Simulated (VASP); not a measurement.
A run of VASP 6.6.1 is set up as follows.

The input INCAR:

```
AGGAC = 0.0
ALGO = Normal
AMIX = 0.2
AMIX_MAG = 0.8
BMIX = 1E-4
BMIX_MAG = 1E-4
EDIFF = 1E-6
EDIFFG = -0.01
ENCUT = 600
GGA = MK
IBRION = 2
ISIF = 3
ISMEAR = 0
ISPIN = 2
KPAR = 2
LASPH = T
LATTICE_CONSTRAINTS = .TRUE. .TRUE. .FALSE.
LCHARG = F
LMAXMIX = 4
LORBIT = 11
LREAL = F
LUSE_VDW = T
LWAVE = F
MAGMOM = 0 0 0 0 2 2
NELM = 150
NSW = 90
PARAM1 = 0.1234
PARAM2 = 0.711357
PREC = Accurate
SIGMA = 0.03
ZAB_VDW = -1.8867
```

KPOINTS

```
k-points
0
Gamma
  12 12 1
```

File POSCAR:

```
VSe2
1.0
    3.3550000000      0.0000000000      0.0000000000
   -1.6775000000      2.9055152300      0.0000000000
    0.0000000000      0.0000000000     27.2010000000
Se V
4 2
Direct
    0.6666666700      0.3333333300      0.3308701900
    0.3333333300      0.6666666700      0.4436234000
    0.6666666700      0.3333333300      0.5563766000
    0.3333333300      0.6666666700      0.6691298100
    0.0000000000      0.0000000000      0.3872467900
    0.0000000000      0.0000000000      0.6127532100
```

Potentials or basis: VASP PAW PBE potentials, release 64 (Se, V_sv).

The run is started by

```bash
$ cat potpaw_PBE.64/Se/POTCAR potpaw_PBE.64/V_sv/POTCAR > POTCAR
$ mpirun -np 2 vasp_std > vasp.out
```

(1) What does it give for the relaxed volume?

(2) What does it give for the net moment?

(3) Predict the site moments.

Answers

(1) 43.36 Å³/atom.

(2) 1.02 μB per cell.

(3) Se -0.03, -0.02; V +0.52 μB.

Caveat: the PAW data sets were made with another functional, which shifts forces and pressure a little.

Run time: the rev-vdW-DF2 cell relaxation behind this (6 atoms in its input) took 84 min (wall time) on 2 MPI ranks of Intel Xeon Platinum 8259CL (Skylake/Cascade Lake). The host was shared with other jobs.
